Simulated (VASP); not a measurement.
# TaSnO3 (Pm-3m) in VASP: single point with r2SCAN+U

Aim: the single point of TaSnO3 with r2SCAN+U.

Everything below comes from runs of VASP 6.6.1. Logs are shortened: lines on timing, memory, paths and dates and some standing lists are left out, and cuts for length are marked.

**1. The cell of the first run**

The structure is cubic, space group Pm-3m (No. 221). Conventional cell: a = 3.880 Å, b = 3.880 Å, c = 3.880 Å, α = 90.00°, β = 90.00°, γ = 90.00°. Within 2.6 Å of Ta (site symmetry m-3m) lie 6 O at 1.94 Å. Sn (site symmetry m-3m) has 12 O at 2.74 Å and 8 Ta at 3.36 Å within 3.6 Å. O (site symmetry 4/mmm) has 2 Ta at 1.94 Å within 2.6 Å.

**2. Single point, r2SCAN+U, collinear spin**

POSCAR

```
TaSnO3
1.0
    3.8800006200      0.0000000000      0.0000000000
    0.0000000000      3.8800006200      0.0000000000
    0.0000000000      0.0000000000      3.8800006200
Ta Sn O
1 1 3
Direct
    0.5000000000      0.5000000000      0.5000000000
    0.0000000000      0.0000000000      0.0000000000
    0.0000000000      0.5000000000      0.5000000000
    0.5000000000      0.0000000000      0.5000000000
    0.5000000000      0.5000000000      0.0000000000
```

INCAR.step1

```
ALGO = Normal
EDIFF = 1E-5
ENCUT = 770
GGA = PE
GGA_COMPAT = F
ISMEAR = 0
ISPIN = 2
LASPH = T
LCHARG = F
LDAU = T
LDAUJ = 0 0 0
LDAUL = 2 -1 -1
LDAUTYPE = 2
LDAUU = 1 0 0
LMAXMIX = 4
LREAL = F
LWAVE = T
MAGMOM = 0.12 0.01 0 0.01 0.01
NBANDS = 34
NELM = 200
PREC = Accurate
SIGMA = 0.05
```

INCAR.step2

```
ALGO = Normal
EDIFF = 1E-6
ENCUT = 770
GGA_COMPAT = F
ISIF = 2
ISMEAR = 0
ISPIN = 2
ISTART = 1
LASPH = T
LCHARG = F
LDAU = T
LDAUJ = 0 0 0
LDAUL = 2 -1 -1
LDAUPRINT = 1
LDAUTYPE = 2
LDAUU = 1 0 0
LMAXMIX = 4
LMIXTAU = T
LORBIT = 11
LREAL = F
LWAVE = F
MAGMOM = 0.12 0.01 0 0.01 0.01
METAGGA = R2SCAN
NBANDS = 34
NELM = 200
PREC = Accurate
SIGMA = 0.05
```

KPOINTS

```
k-points
0
Gamma
  5 5 5
```

Potentials or basis: VASP PAW PBE potentials, release 64 (Ta_sv_GW, Sn_d, O).

Started as:

```console
> cat potpaw_PBE.64/Ta_sv_GW/POTCAR potpaw_PBE.64/Sn_d/POTCAR potpaw_PBE.64/O/POTCAR > POTCAR
> cp INCAR.step1 INCAR
> mpirun -np 1 vasp_std > vasp.out
> cp INCAR.step2 INCAR
> mpirun -np 1 vasp_std > vasp.out
```

OUTCAR:

```text
EDIFF = 1E-6
   ENCUT = 770
   ISIF = 2
   ISMEAR = 0
   ISPIN = 2
   ISTART = 1
   LASPH = T
   LORBIT = 11
   LREAL = F
   METAGGA = R2SCAN
   NELM = 200
   PREC = Accurate

 ion  position               nearest neighbor table
   1  0.500  0.500  0.500-   3 1.94   4 1.94   5 1.94   5 1.94   4 1.94   3 1.94   2 3.36   2 3.36
                             2 3.36   2 3.36   2 3.36   2 3.36   2 3.36   2 3.36
   2  0.000  0.000  0.000-   3 2.74   4 2.74   5 2.74   3 2.74   4 2.74   3 2.74   5 2.74   3 2.74
                             4 2.74   5 2.74   4 2.74   5 2.74   1 3.36   1 3.36   1 3.36   1 3.36
   3  0.000  0.500  0.500-   1 1.94   1 1.94   2 2.74   2 2.74   2 2.74   2 2.74
   4  0.500  0.000  0.500-   1 1.94   1 1.94   2 2.74   2 2.74   2 2.74   2 2.74
   5  0.500  0.500  0.000-   1 1.94   1 1.94   2 2.74   2 2.74   2 2.74   2 2.74

  LATTYP: Found a simple cubic cell.
 ALAT       =     3.8800006200

  Lattice vectors:

 A1 = (   3.8800006200,   0.0000000000,   0.0000000000)
 A2 = (   0.0000000000,   3.8800006200,   0.0000000000)
 A3 = (   0.0000000000,   0.0000000000,   3.8800006200)

Analysis of symmetry for initial positions (statically):
=====================================================================
 Subroutine PRICEL returns:
 Original cell was already a primitive cell.

 Routine SETGRP: Setting up the symmetry group for a
 simple cubic supercell.

 Subroutine GETGRP returns: Found 48 space group operations
 (whereof 48 operations were pure point group operations)
 out of a pool of 48 trial point group operations.

The static configuration has the point symmetry O_h .

Analysis of symmetry for dynamics (positions and initial velocities):
=====================================================================
 Subroutine PRICEL returns:
 Original cell was already a primitive cell.

 Routine SETGRP: Setting up the symmetry group for a
 simple cubic supercell.

 Subroutine GETGRP returns: Found 48 space group operations
 (whereof 48 operations were pure point group operations)
 out of a pool of 48 trial point group operations.

The dynamic configuration has the point symmetry O_h .

Analysis of structural, dynamic, and magnetic symmetry:
=====================================================================
 Subroutine PRICEL returns:
 Original cell was already a primitive cell.

 Routine SETGRP: Setting up the symmetry group for a
 simple cubic supercell.

 Subroutine GETGRP returns: Found 16 space group operations
 (whereof 16 operations were pure point group operations)
 out of a pool of 48 trial point group operations.

The overall configuration has the point symmetry D_4h.

 Subroutine INISYM returns: Found 16 space group operations
 (whereof 16 operations are pure point group operations),
 and found     1 'primitive' translations

----------------------------------------------------------------------------------------

                                     Primitive cell

  volume of cell :      58.4111

  direct lattice vectors                    reciprocal lattice vectors
     3.880000620  0.000000000  0.000000000     0.257731918  0.000000000  0.000000000
     0.000000000  3.880000620  0.000000000     0.000000000  0.257731918  0.000000000
     0.000000000  0.000000000  3.880000620     0.000000000  0.000000000  0.257731918

  length of vectors
     3.880000620  3.880000620  3.880000620     0.257731918  0.257731918  0.257731918

  position of ions in fractional coordinates (direct lattice)
     0.500000000  0.500000000  0.500000000
     0.000000000  0.000000000  0.000000000
     0.000000000  0.500000000  0.500000000
     0.500000000  0.000000000  0.500000000
     0.500000000  0.500000000  0.000000000

  ion indices of the primitive-cell ions
   primitive index   ion index
                 1           1
                 2           2
                 3           3
                 4           4
                 5           5

----------------------------------------------------------------------------------------

 KPOINTS: k-points

Automatic generation of k-mesh.
 Grid dimensions read from file:
[... 52 lines left out ...]
   ISPIN  =      2    spin polarized calculation?
   LNONCOLLINEAR =      F non collinear calculations
   LSORBIT =      F    spin-orbit coupling
   LASPH  =      T    aspherical Exc in radial PAW
   ENCUT  =  770.0 eV  56.59 Ry    7.52 a.u.   8.78  8.78  8.78*2*pi/ulx,y,z
   NELM   =    200;   NELMIN=  2; NELMDL=  0     # of ELM steps
   EDIFF  = 0.1E-05   stopping-criterion for ELM
   LREAL  =      F    real-space projection
   EDIFFG = 0.1E-04   stopping-criterion for IOM
   NSW    =      0    number of steps for IOM
   IBRION =     -1    ionic relax: 0-MD 1-quasi-New 2-CG
   NFREE  =      0    steps in history (QN), initial steepest desc. (CG)
   ISIF   =      2    stress and relaxation
   ISYM   =      2    0-nonsym 1-usesym 2-fastsym
   POTIM  = 0.5000    time-step for ionic-motion
   TEBEG  =    0.0;   TEEND  =   0.0 temperature during run
   PSTRESS=    0.0 pullay stress
   NELECT =      45.0000    total number of electrons
   NUPDOWN=      -1.0000    fix difference up-down
   EMIN   =  10.00;   EMAX   =-10.00  energy-range for DOS
   EFERMI =   0.00;   METHOD = LEGACY
   ISMEAR =     0;   SIGMA  =   0.05  broadening in eV -4-tet -1-fermi 0-gaus
   EFERMI_NEDOS =   21; number of points for ismear=-14 and -15
   IALGO  =     38    algorithm
   IMIX   =      4    mixing-type and parameters
     AMIX     =   0.40;   BMIX     =  1.00
     AMIX_MAG =   1.60;   BMIX_MAG =  1.00
  volume/ion in A,a.u.               =      11.68        78.84
  Fermi-wavevector in a.u.,A,eV,Ry     =   1.500769  2.836042 30.644509  2.252308
  Thomas-Fermi vector in A             =   2.612227
   LORBIT       =     11    0 simple, 1 ext, 2 COOP (PROOUT), +10 PAW based schemes
 LDA+U is selected, type is set to LDAUTYPE =  2
   angular momentum for each species LDAUL =     2   -1   -1
   U (eV)           for each species LDAUU =   1.0  0.0  0.0
   J (eV)           for each species LDAUJ =   0.0  0.0  0.0
   METAGGA = R2SCAN    functional components
   LHFCALC =     F    Hartree Fock is set to
   AEXX    =    0.0000 exact exchange contribution
   IVDW    =     0    specifies the selected vdW correction
   LEPSILON=     F    determine dielectric tensor
   LRPA    =     F    only Hartree local field effects (RPA)
 spin polarized calculation
 Gauss-broadening in eV      SIGMA  =   0.05
  energy-cutoff  :      770.00
  volume of cell :       58.41
 maximum number of plane-waves:      2897
 NGX is ok and might be reduce to    36
   NGX = 17   NGY = 17   NGZ = 17

atom =   1  type =  1  l = 2

 onsite density matrix

spin component  1

  0.2243  0.0000  0.0000 -0.0000 -0.0000
  0.0000  0.2243  0.0000 -0.0000 -0.0000
  0.0000  0.0000  0.2788 -0.0000  0.0000
 -0.0000 -0.0000 -0.0000  0.2243  0.0000
 -0.0000 -0.0000  0.0000  0.0000  0.2788

spin component  2

  0.1582  0.0000  0.0000  0.0000 -0.0000
  0.0000  0.1582  0.0000  0.0000 -0.0000
  0.0000  0.0000  0.2768  0.0000  0.0000
  0.0000  0.0000  0.0000  0.1582  0.0000
 -0.0000 -0.0000  0.0000  0.0000  0.2768

 occupancies and eigenvectors

  o =  0.1582  v =  0.0000  0.0000  0.0000  0.0000  0.0000  1.0000  0.0000  0.0000  0.0000  0.0000      0.0000  0.0000  0.0000  0.0000  0.0000  0.0000  0.0000  0.0000  0.0000  0.0000
  o =  0.1582  v =  0.0000  0.0000  0.0000  0.0000  0.0000  0.0000  0.0000 -0.0000 -1.0000 -0.0000      0.0000  0.0000  0.0000  0.0000  0.0000  0.0000  0.0000  0.0000  0.0000  0.0000
  o =  0.1582  v =  0.0000  0.0000  0.0000  0.0000  0.0000  0.0000 -1.0000  0.0000 -0.0000 -0.0000      0.0000  0.0000  0.0000  0.0000  0.0000  0.0000  0.0000  0.0000  0.0000  0.0000
  o =  0.2243  v =  0.0000 -1.0000  0.0000  0.0000 -0.0000  0.0000  0.0000  0.0000  0.0000  0.0000      0.0000  0.0000  0.0000  0.0000  0.0000  0.0000  0.0000  0.0000  0.0000  0.0000
  o =  0.2243  v =  1.0000  0.0000  0.0000  0.0000  0.0000  0.0000  0.0000  0.0000  0.0000  0.0000      0.0000  0.0000  0.0000  0.0000  0.0000  0.0000  0.0000  0.0000  0.0000  0.0000
  o =  0.2243  v =  0.0000 -0.0000 -0.0000 -1.0000 -0.0000  0.0000  0.0000  0.0000  0.0000  0.0000      0.0000  0.0000  0.0000  0.0000  0.0000  0.0000  0.0000  0.0000  0.0000  0.0000
  o =  0.2768  v =  0.0000  0.0000  0.0000  0.0000  0.0000  0.0000  0.0000  0.5000  0.0000 -0.8660      0.0000  0.0000  0.0000  0.0000  0.0000  0.0000  0.0000  0.0000  0.0000  0.0000
  o =  0.2768  v =  0.0000  0.0000  0.0000  0.0000  0.0000  0.0000 -0.0000 -0.8660 -0.0000 -0.5000      0.0000  0.0000  0.0000  0.0000  0.0000  0.0000  0.0000  0.0000  0.0000  0.0000
  o =  0.2788  v =  0.0000  0.0000  0.5000  0.0000 -0.8660  0.0000  0.0000  0.0000  0.0000  0.0000      0.0000  0.0000  0.0000  0.0000  0.0000  0.0000  0.0000  0.0000  0.0000  0.0000
  o =  0.2788  v =  0.0000 -0.0000 -0.8660 -0.0000 -0.5000  0.0000  0.0000  0.0000  0.0000  0.0000      0.0000  0.0000  0.0000  0.0000  0.0000  0.0000  0.0000  0.0000  0.0000  0.0000

 number of electron      45.0000008 magnetization       0.2817395

 Free energy of the ion-electron system (eV)
  ---------------------------------------------------
  ext. energy  EPLUGINS =         0.00000000
  ---------------------------------------------------
  free energy    TOTEN  =      -102.54479958 eV

  energy without entropy =     -102.54150956  energy(sigma->0) =     -102.54315457

 E-fermi :  11.3461     XC(G=0): -12.9105

 val. band max:       11.3118834338   @ k =   0.2000   0.2000   0.2000
 cond. band min:      11.3746665751   @ k =   0.0000   0.4000   0.2000
 fundamental gap:      0.0627831412
 Fermi energy:        11.3461334704

 spin component 1

 k-point     1 :       0.0000    0.0000    0.0000
  band No.  band energies     occupation
      1     -61.0845      1.00000
      2     -27.0728      1.00000
      3     -27.0728      1.00000
      4     -27.0728      1.00000
      5     -12.9324      1.00000
      6     -12.9324      1.00000
[... 655 lines left out ...]
     33      21.7941      0.00000
     34      23.7026      0.00000
 Fermi energy:        11.3461334704

 spin component 2

 k-point     1 :       0.0000    0.0000    0.0000
  band No.  band energies     occupation
      1     -60.9712      1.00000
      2     -26.8942      1.00000
      3     -26.8942      1.00000
      4     -26.8942      1.00000
      5     -12.9306      1.00000
      6     -12.9306      1.00000
[... 655 lines left out ...]
     33      21.8759      0.00000
     34      23.8491      0.00000

------------------------ aborting loop because EDIFF is reached ----------------------------------------

  FORCE on cell =-STRESS in cart. coord.  units (eV):
  Direction    XX          YY          ZZ          XY          YZ          ZX
  --------------------------------------------------------------------------------------
  -------------------------------------------------------------------------------------
  Total       12.6654494     12.6652953     12.6652953     -0.0000000     -0.0000000      0.0000000
  in kB      347.4047896    347.4005633    347.4005633     -0.0000000     -0.0000000      0.0000000
  external PRESSURE =     347.4019721 kB  Pullay stress =       0.0000000 kB

 VOLUME and BASIS-vectors are now :
 -----------------------------------------------------------------------------
  energy-cutoff  :      770.00
  volume of cell :       58.41
      direct lattice vectors                 reciprocal lattice vectors
     3.880000620  0.000000000  0.000000000     0.257731918  0.000000000  0.000000000
     0.000000000  3.880000620  0.000000000     0.000000000  0.257731918  0.000000000
     0.000000000  0.000000000  3.880000620     0.000000000  0.000000000  0.257731918

 POSITION                                       TOTAL-FORCE (eV/Angst)
 -----------------------------------------------------------------------------------
      1.94000      1.94000      1.94000         0.000000      0.000000      0.000000
      0.00000      0.00000      0.00000         0.000000      0.000000      0.000000
      0.00000      1.94000      1.94000         0.000000      0.000000      0.000000
      1.94000      0.00000      1.94000         0.000000      0.000000      0.000000
      1.94000      1.94000      0.00000         0.000000      0.000000      0.000000
 -----------------------------------------------------------------------------------
    total drift:                                0.000000      0.000000      0.000000

  FREE ENERGIE OF THE ION-ELECTRON SYSTEM (eV)
  ---------------------------------------------------
  free  energy   TOTEN  =      -102.5447995816 eV

  energy  without entropy=     -102.5415095649  energy(sigma->0) =     -102.54315457

 total charge

# of ion       s       p       d       f       tot
--------------------------------------------------
    1        2.762   6.129   2.207   0.308  11.406
    2        1.476   0.556  10.002   0.000  12.033
    3        1.586   3.567   0.000   0.000   5.153
    4        1.586   3.567   0.000   0.000   5.153
    5        1.586   3.567   0.000   0.000   5.153
--------------------------------------------------
tot          8.995  17.386  12.209   0.308  38.897

 magnetization (x)

# of ion       s       p       d       f       tot
--------------------------------------------------
    1        0.013   0.000   0.200   0.002   0.216
    2        0.001   0.006   0.002   0.000   0.008
    3        0.000   0.001   0.000   0.000   0.001
    4        0.000   0.001   0.000   0.000   0.001
    5        0.000   0.001   0.000   0.000   0.001
--------------------------------------------------
tot          0.014   0.008   0.202   0.002   0.226
```

It took 5.3 min on 1 thread of AMD EPYC 9R14 (Zen 4), shared host; peak memory 0.3 GiB.

What came out:

```
Free energy                                           : -102.5448 eV
Pressure                                              : 34.7 GPa
Net moment                                            : 0.28 μB per cell
Site moments                                          : Ta +0.22; Sn +0.01; O +0.00 μB
Valence electrons inside the program's atomic spheres : Ta 11.41; Sn 12.03; O 5.15
```

Levels at points of the mesh, in eV from the Fermi level:
Spin up:
```
           k point  band 21  band 22  band 23  band 24  band 25  band 26
(0.00, 0.00, 0.00)    -5.35    -5.35    -1.12    -1.12    -1.12     3.94
```
Spin down:
```
           k point  band 20  band 21  band 22  band 23  band 24  band 25
(0.00, 0.00, 0.00)    -5.34    -5.34    -5.34    -0.77    -0.77    -0.77
```

Eigenvalues of the final occupation matrices:
| site | spin | trace | eigenvalues |
| --- | --- | --- | --- |
| site 1 d | 1 | 1.23 | 0.22 0.22 0.22 0.28 0.28 |
| site 1 d | 2 | 1.03 | 0.16 0.16 0.16 0.28 0.28 |

Caveat: the cell stands under pressure; a moment this small can come from the mesh or the smearing; the PAW data sets were made with another functional, which shifts forces and pressure a little; spin-orbit coupling is left out, which moves the levels of the heavy elements.
